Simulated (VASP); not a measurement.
# CoO: DFT+U ground state, by Hubbard U and LDAUTYPE

CoO, P2/c (no. 13), 4 atoms in the cell.

| Hubbard U (eV) | LDAUTYPE | Hund's J (eV) | Form of DFT+U | Gap (eV) | Largest site moment (muB) | Time (s) |
|---|---|---|---|---|---|---|
| Co shell d, U 6.7 | 1 | 0.7 | Liechtenstein, U + J and J | 1.22 | 2.81 | 42 |
| Co shell d, U 6 | 1 | – | Liechtenstein, J = 0 | 1.40 | 2.81 | 42 |
| Co shell d, U 6.7 | 2 | 0.7 | Dudarev, U + J and J | 1.40 | 2.81 | 41 |
| Co shell d, U 6 | 2 | – | Dudarev, U alone | 1.40 | 2.81 | 41 |
| Co shell d, U 6, O shell p, U 6 | 2 | – | Dudarev, U on the anion p shell too | 1.59 | 2.80 | 41 |
| Co shell d, U 6 | 2 | – | Dudarev, U alone, symmetry off and atoms nudged | 1.42 | 2.81 | 97 |
| Co shell d, U 6.7 | 4 | 0.7 | type 4, U + J and J | 0.40 | 2.80 | 44 |
| – | – | – | none | 0.00 | 2.30 | 49 |

Limits: The cell is the same for all forms and was relaxed for none; total energies under different U or different forms can't be compared; magnetic orders weren't compared, so this needn't be the magnetic ground state.

## Input of the first row

INCAR:
```
PREC = Accurate
ENCUT = 520
EDIFF = 1E-6
NELM = 200
ALGO = Normal
ISMEAR = 0
SIGMA = 0.05
LREAL = F
LASPH = T
LMAXMIX = 4
LORBIT = 11
LWAVE = F
LCHARG = F
GGA = CA
VOSKOWN = 1
ISPIN = 2
MAGMOM = 3 -3 0 0
ISIF = 2
AMIX = 0.2
BMIX = 1E-4
AMIX_MAG = 0.8
BMIX_MAG = 1E-4
LDAU = T
LDAUTYPE = 1
LDAUL = 2 -1
LDAUU = 6.7 0
LDAUJ = 0.7 0
LDAUPRINT = 1
```

KPOINTS:
```
k-points
0
Gamma
  10 5 7
```

POSCAR:
```
CoO
1.0
    3.0811340847      0.0000000000      0.0000000000
    0.0000000000      4.2013857869      0.0000000000
   -2.8777095433      0.0000000000      3.0785743829
Co O
2 2
Direct
    0.0000000000      0.2519510000      0.2500000000
    0.0000000000      0.7480490000      0.7500000000
    0.0000000000      0.2493930000      0.7500000000
    0.0000000000      0.7506070000      0.2500000000
```

Commands:
```
cat potpaw_LDA.64/Co/POTCAR potpaw_LDA.64/O/POTCAR > POTCAR
mpirun -np 4 vasp_std > vasp.out
```

VASP 6.6.1 took 42 s on 4 cores (AMD EPYC 7R13 (Zen 3)), a shared host.
